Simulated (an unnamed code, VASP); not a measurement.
# MoS2: VASP beside the unnamed code

Wanted: the spread between two codes on one cell, functional and k mesh. The cell is taken from a series of runs on this material, whose earlier steps may have relaxed, scaled, displaced or heated it; both programs get it as it stands.

Method: plane waves, with VASP 6.6.1 beside it; HSE06, in the unnamed code.

### 1. The structure

The structure is hexagonal, space group P6_3/mmc (No. 194). The conventional cell has a = 3.169 Å, b = 3.169 Å, c = 12.324 Å, α = 90.00°, β = 90.00°, γ = 120.00°. Nearest to Mo lie 6 S at 2.41 Å. Nearest to S lie 3 Mo at 2.41 Å. Farther neighbours and most contacts between anions are not listed.

### 2. The unnamed code: single point, HSE06

The unnamed code runs on its default PAW (the set named soft_2) files.

A single point takes one fixed geometry, so differences don't come from the geometry; what else differs is listed under the comparison.

input.yaml reads:

```yaml
crystal:
  lattice:
    - [3.169, 0.0, 0.0]
    - [-1.5845, 2.7444345046, 0.0]
    - [0.0, 0.0, 12.324]
  atoms:
    - { symbol: Mo, position: [0.3333333333, 0.6666666667, 0.25] }
    - { symbol: Mo, position: [0.6666666667, 0.3333333333, 0.75] }
    - { symbol: S, position: [0.3333333333, 0.6666666667, 0.6232732618] }
    - { symbol: S, position: [0.6666666667, 0.3333333333, 0.1232732618] }
    - { symbol: S, position: [0.3333333333, 0.6666666667, 0.8767267382] }
    - { symbol: S, position: [0.6666666667, 0.3333333333, 0.3767267382] }
kpoints:
  mp_grid: { grid: [6, 6, 2] }
  band_path:
    path:
      - [0.0, 0.0, 0.0]
      - [0.5, 0.0, 0.0]
      - [0.33333333, 0.33333333, 0.0]
      - [0.0, 0.0, 0.5]
      - [0.5, 0.0, 0.5]
      - [0.33333333, 0.33333333, 0.5]
      - [0.1666666667, 0.1666666667, 0.0]
    npoints: 1
hamiltonian:
  xc: hse06
scf:
  occupations: { method: fixed }
  n_extra_bands: 6
output:
  eigenvalues: true
```

Started as:

```console
dft run input.yaml --threads 3 --pin off --max-ram 92160MiB --backend cuda --events-out ev --progress --plain --runs-dir out --devices 1 --max-vram 13GiB
```

Numbers of over 12 decimals in the logs are rounded to 6 here.

The log of the run:

```text
scf.n_extra_bands = 6 over 26 filled bands (N_el = 52.0): the run solves 32 bands
GPUs: using 1 of 1 available (devices: 1).
Engine: dft, x86_64-unknown-linux-gnu
Pseudopotentials: kind: paw
Pseudopotential: Mo, paw, valence charge 14, recommended cutoff 420 eV (normal), Mo.paw
Pseudopotential: S, paw, valence charge 6, recommended cutoff 420 eV (normal), S.paw
Functional definition: HSE06
  parameter a = 0.25
  parameter omega = 0.11/bohr
  exchange = pbe_x - a*pbe_x_sr(omega) + a*exact_x_sr(omega)
  correlation = pbe_c
davidson cushion auto → on  (no smearing: the cushion is to keep the highest requested band from converging to the state above it; pin scf.eigensolver.cushion to override)
device memory: the entry about to start is reckoned to put 1.1 GiB on a device that reports 51.0 GiB free (of which the cap on the GPU budget leaves the run 13.0 GiB)
GPU FFT provider: cuFFT
GPU libraries: cuBLAS 13.8.2, cuFFT 12.4.0, cuSOLVER 12.3.4
Crystal: 6 atoms, lattice volume = 107.183 Å³
Basis set: ecut = 420 eV, 2081 PW (Γ)
Bands: 32, of which v1, the nominal top of the filled ones, is band 26 counted from 1 (25 counted from 0)
Symmetry: 24 space group operations
Space group: P63/mmc (ITA 194), of the structure as read, at distance tolerance 4.8e-5 Å
k-points: 14 of 72
Non-local potential: Mo, projectors of the file, l = 0: 3, l = 1: 2, l = 2: 2, l = 3: 1
Non-local potential: S, projectors of the file, l = 0: 2, l = 1: 2, l = 2: 2
PAW form: soft (Blöchl's): semilocal exchange-correlation on the pseudo side does not see the compensation charge
PAW frozen core: Mo, regenerated for the run's functional, and the local potential with it (the file was generated under x = pbe(κ = 0.804, μ = 0.219515), c = pbe(β = 0.066725))
PAW frozen core: S, regenerated for the run's functional, and the local potential with it (the file was generated under x = pbe(κ = 0.804, μ = 0.219515), c = pbe(β = 0.066725))
PAW one-centre angular grid: Mo, 590 points (default); XC on 64 Gauss nodes
PAW one-centre angular grid: S, 110 points (default); XC on 64 Gauss nodes
Initial density: superposition of atomic densities (neutral atoms: chi_scale 0, normalization atom), corrected by the library's trained network
Initial wavefunctions: pseudopotential atomic-orbital guess
GPU buffer pool allocated for 51840 grid points (all kernels)
GPU transforms: local potential and band sums: pruned to the plane-wave sphere, on 24×24×90
Functional: x = pbe(κ = 0.804, μ = 0.219515), c = pbe(β = 0.066725), warm-up for x = pbe(κ = 0.804, μ = 0.219515) + 0.25 (exact − pbe) at short range (hse, ω = 0.207870 Å⁻¹), c = pbe(β = 0.066725); HSE06 as pw.x's `hse` composes it (authors' and Libxc's form: `xc: wpbeh`)
SCF iter   1: F=—  HF=-13525.523435 eV  |F-HF|=—  |Δ(HF+E_count)|=         —  Δρ=5.56e-3  dr2=8.03e-3  ethr=1.77e-3  ⟨swp⟩=5.7  Hψ=1935  notcnv=0
preconditioner: auto → none  [insulator: Δε(μ)=0.888 eV  Ē_g=7.768 eV  n_scr=26 (ndim 8)  ℏωp=21.5 eV  f_vac=0.016]
SCF iter   2: F=—  HF=-13525.534118 eV  |F-HF|=—  |Δ(HF+E_count)|=   1.07e-2  Δρ=3.05e-3  dr2=6.27e-3  ethr=1.54e-5  ⟨swp⟩=4.1  Hψ=1471  notcnv=0
SCF iter   3: F=—  HF=-13525.541017 eV  |F-HF|=—  |Δ(HF+E_count)|=   6.90e-3  Δρ=3.30e-3  dr2=3.23e-2  ethr=1.20e-5  ⟨swp⟩=4.1  Hψ=1345  notcnv=0  defer=1  recentre
iter 4 solved again at ethr=5.72e-7 eV; its pass at ethr=1.20e-5 eV (dr2=2.97e-4 eV) is discarded
SCF iter   4: F=—  HF=-13525.536789 eV  |F-HF|=—  |Δ(HF+E_count)|=   4.23e-3  Δρ=1.16e-3  dr2=2.98e-4  ethr=5.72e-7  ⟨swp⟩=2.9  Hψ=2232  notcnv=0
SCF iter   5: F=-13525.537512 eV  HF=-13525.537511 eV  |F-HF|=1.50e-6  |Δ(HF+E_count)|=   7.22e-4  Δρ=8.69e-5  dr2=4.49e-6  ethr=5.72e-7  ⟨swp⟩=3.0  Hψ=1281  notcnv=0
SCF 1 stopped early in 5 iterations: F = -13525.537512 eV  dr2 = 4.49e-6
  greatest PAW one-centre occupation: 0.998 electrons in one spin orbital (limit 2), on the Mo atom at site 1 (counted from 0), in its partial waves of l = 0
device memory: the entry about to start is reckoned to put 1.7 GiB (of the 1.8 GiB reckoned in all, the device holds 0.1 GiB already) on a device that reports 50.2 GiB free (of which the cap on the GPU budget leaves the run 12.9 GiB)
GPU FFT provider: cuFFT
GPU libraries: cuBLAS 13.8.2, cuFFT 12.4.0, cuSOLVER 12.3.4
Initial density: handed on by an earlier stage of this run
Initial wavefunctions: those handed on with the density
GPU buffer pool allocated for 51840 grid points (all kernels)
GPU transforms: local potential and band sums: pruned to the plane-wave sphere, on 24×24×90
Functional: x = pbe(κ = 0.804, μ = 0.219515) + 0.25 (exact − pbe) at short range (hse, ω = 0.207870 Å⁻¹), c = pbe(β = 0.066725); HSE06 as pw.x's `hse` composes it (authors' and Libxc's form: `xc: wpbeh`)
Exchange kernel: α = 0.2500, screened, ω = 0.2079 Å⁻¹, Wigner–Seitz truncation, v(0) = 1044.3486 eV·Å³, q-mesh 6×6×2, nearest image of the exchange supercell L = 19.01 Å, pair-density grid 15×15×54, without the augmentation charges, whose exchange is taken in its separable form by FFT convolution over the k-point mesh (sized by the pseudopotential files, 20×20×90 at the most), smooth part of the exact exchange by density-matrix convolution in up to 3.02 GiB of GPU memory as planned if the GPU has room (build and FFT work areas not counted)
Frozen-core exchange: fock
SCF iter   1: F=—  HF=-13531.613802 eV  |F-HF|=—  |Δ(HF+E_count)|=         —  Δρ=1.13e-2  dr2=2.77e-1  ethr=8.64e-8  ⟨swp⟩=7.6  Hψ=2688  notcnv=0
preconditioner: auto → none  [insulator: Δε(μ)=1.390 eV  Ē_g=9.225 eV  n_scr=26 (ndim 8)  ℏωp=21.5 eV  f_vac=0.015]
SCF iter   2: F=—  HF=-13531.667002 eV  |F-HF|=—  |Δ(HF+E_count)|=   5.32e-2  Δρ=1.37e-2  dr2=6.72e-1  ethr=8.64e-8  ⟨swp⟩=7.1  Hψ=2619  notcnv=0  recentre
SCF iter   3: F=—  HF=-13531.560855 eV  |F-HF|=—  |Δ(HF+E_count)|=   1.06e-1  Δρ=3.57e-3  dr2=1.95e-2  ethr=8.64e-8  ⟨swp⟩=6.9  Hψ=2451  notcnv=0
SCF iter   4: F=—  HF=-13531.573481 eV  |F-HF|=—  |Δ(HF+E_count)|=   1.26e-2  Δρ=1.93e-3  dr2=5.56e-3  ethr=8.64e-8  ⟨swp⟩=5.0  Hψ=1974  notcnv=0
SCF iter   5: F=—  HF=-13531.572298 eV  |F-HF|=—  |Δ(HF+E_count)|=   1.18e-3  Δρ=5.23e-4  dr2=2.27e-4  ethr=8.64e-8  ⟨swp⟩=4.9  Hψ=1761  notcnv=0
SCF iter   6: F=—  HF=-13531.573058 eV  |F-HF|=—  |Δ(HF+E_count)|=   7.60e-4  Δρ=3.16e-4  dr2=2.60e-4  ethr=8.64e-8  ⟨swp⟩=4.0  Hψ=1541  notcnv=0
SCF iter   7: F=-13531.573010 eV  HF=-13531.573010 eV  |F-HF|=1.03e-7  |Δ(HF+E_count)|=   4.79e-5  Δρ=2.64e-5  dr2=6.68e-6  ethr=8.64e-8  ⟨swp⟩=4.0  Hψ=1272  notcnv=0
SCF 2 stopped early in 7 iterations: F = -13531.573010 eV  dr2 = 6.68e-6
hybrid outer 1: dexx = +2.090e-2 eV, tail = 2.76e-5 eV
GPU FFT provider: cuFFT
GPU libraries: cuBLAS 13.8.2, cuFFT 12.4.0, cuSOLVER 12.3.4
GPU buffer pool allocated for 51840 grid points (all kernels)
GPU transforms: local potential and band sums: pruned to the plane-wave sphere, on 24×24×90
Exchange kernel: α = 0.2500, screened, ω = 0.2079 Å⁻¹, Wigner–Seitz truncation, v(0) = 1044.3486 eV·Å³, q-mesh 6×6×2, nearest image of the exchange supercell L = 19.01 Å, pair-density grid 15×15×54, without the augmentation charges, whose exchange is taken in its separable form by FFT convolution over the k-point mesh (sized by the pseudopotential files, 20×20×90 at the most), smooth part of the exact exchange by density-matrix convolution in up to 3.02 GiB of GPU memory as planned if the GPU has room (build and FFT work areas not counted)
Frozen-core exchange: fock
SCF iter   1: F=—  HF=-13531.573001 eV  |F-HF|=—  |Δ(HF+E_count)|=         —  Δρ=5.80e-5  dr2=1.45e-6  ethr=2.66e-7  ⟨swp⟩=3.0  Hψ=1121  notcnv=0
preconditioner: auto → none  [insulator: Δε(μ)=1.448 eV  Ē_g=9.117 eV  n_scr=26 (ndim 8)  ℏωp=21.5 eV  f_vac=0.015]
iter 2 solved again at ethr=1.33e-10 eV; its pass at ethr=2.38e-9 eV (dr2=6.92e-8 eV) is discarded
SCF iter   2: F=—  HF=-13531.573000 eV  |F-HF|=—  |Δ(HF+E_count)|=   2.86e-7  Δρ=1.84e-5  dr2=2.80e-7  ethr=1.33e-10  ⟨swp⟩=2.3  Hψ=2238  notcnv=0
SCF iter   3: F=—  HF=-13531.573002 eV  |F-HF|=—  |Δ(HF+E_count)|=   2.16e-6  Δρ=1.16e-5  dr2=1.12e-7  ethr=1.31e-10  ⟨swp⟩=4.2  Hψ=1544  notcnv=0
SCF iter   4: F=-13531.573002 eV  HF=-13531.573002 eV  |F-HF|=2.51e-10  |Δ(HF+E_count)|=   2.80e-8  Δρ=1.24e-6  dr2=3.82e-8  ethr=1.31e-10  ⟨swp⟩=3.0  Hψ=1114  notcnv=0
SCF 3 converged in 4 iterations: F = -13531.573002 eV  dr2 = 3.82e-8
hybrid outer 2: dexx = +3.066e-6 eV, tail = 9.24e-8 eV, Δε = 1.84e-3 eV (about 9.69e-5 eV left of the loop's levels)
device memory: the entry about to start is reckoned to put 0.7 GiB on a device that reports 42.3 GiB free (of which the cap on the GPU budget leaves the run 13.0 GiB)
NSCF: frozen V_eff on 7 k-points
hybrid SCF converged: 2 outer / 11 inner (+5 warm-up), last move |dexx| = 3.07e-6 eV, tail = 9.24e-8 eV
Stability not checked: this state was not tested for a lower state beside it, because the functional holds exact exchange (a hybrid, or Hartree-Fock), whose exchange loop this test does not read (fock_operator; see scf.lower_state_search)
Free energy (F): -13531.573003 eV
Frozen-core exchange: fock
Harris-Foulkes:  -13531.573003 eV  (|F-HF|=2.51e-10)
Internal energy: -13531.573003 eV  (E = F + TS)
E sigma→0 (E₀):  -13531.573003 eV
Fermi energy:    10.531519 eV
--- Per-component energies (eV) ---
  E_band       = -403.418210
  E_kinetic    = 1307.760084
  E_local      = -3915.242206  (includes V_loc(G=0)·N_el)
  E_nonlocal   = 394.028054
  E_hartree    = 1503.149622
  E_xc         = -607.132651
  E_vxc        = -646.521602  (∫ρ·V_xc dr)
  E_exx        = -128.806046  (= α·E_x^exact, valence–valence)
  E_paw        = -8827.747630  (= ΣΔE_a)
  E_vpaw       = -292.131141  (= ΣTr[D̂ρ^β])
  E_aug_tail   = 0.000083  (compensation charges beyond the density's cutoff)
  E_ewald      = -3256.330429
  E_core_change = -1.251883  (= ΣΔE_core)
  E_smearing   = -0.000000  (= −TS)
  E_closure    = -0.000000  (closes the sum)
  Σ components = -13531.573003   (vs F -13531.573003, Δ=-1.82e-12)
--- Band table (eV; the first three rows and the last of 14) ---
  k-point 0: bands = [... 22 lower, 8.1761, 9.1045, 9.2844, 10.5315, 13.3459, 13.3459, 13.3765, 13.3765, ... 2 higher]
  k-point 1: bands = [... 22 lower, 8.1493, 8.1493, 10.2216, 10.2216, 13.3502, 13.3502, 13.3502, 13.3502, ... 2 higher]
  k-point 2: bands = [... 22 lower, 8.1988, 9.1391, 9.2137, 9.6844, 12.6547, 13.0345, 13.1115, 13.2536, ... 2 higher]
  k-point 13: bands = [... 22 lower, 7.2442, 7.2442, 9.8225, 9.8225, 12.0271, 12.0271, 13.6053, 13.6053, ... 2 higher]
```

Elapsed: 25 s, on 1 × NVIDIA H100 80GB HBM3 (shared by up to 6 runs) with 3 threads of AMD EPYC 7R13 (Zen 3), shared host; peak memory 1.3 GiB.

(Continued in part 2 of 2.)

[Lines on the potential files, build, host, timing and source positions are cut from VASP's logs without a mark.]

[Logs are printed without paths, hosts, clocks, repeated set-up lines and the standing remarks that a program may print on its own settings, such as how far it seeks lower states.]

[Hosts, paths, dates, database ids (printed as entryN), source tags and the programs' standing remarks are cut or masked in the printed files.]

[VASP runs that did not converge can be left out without a line of their own.]
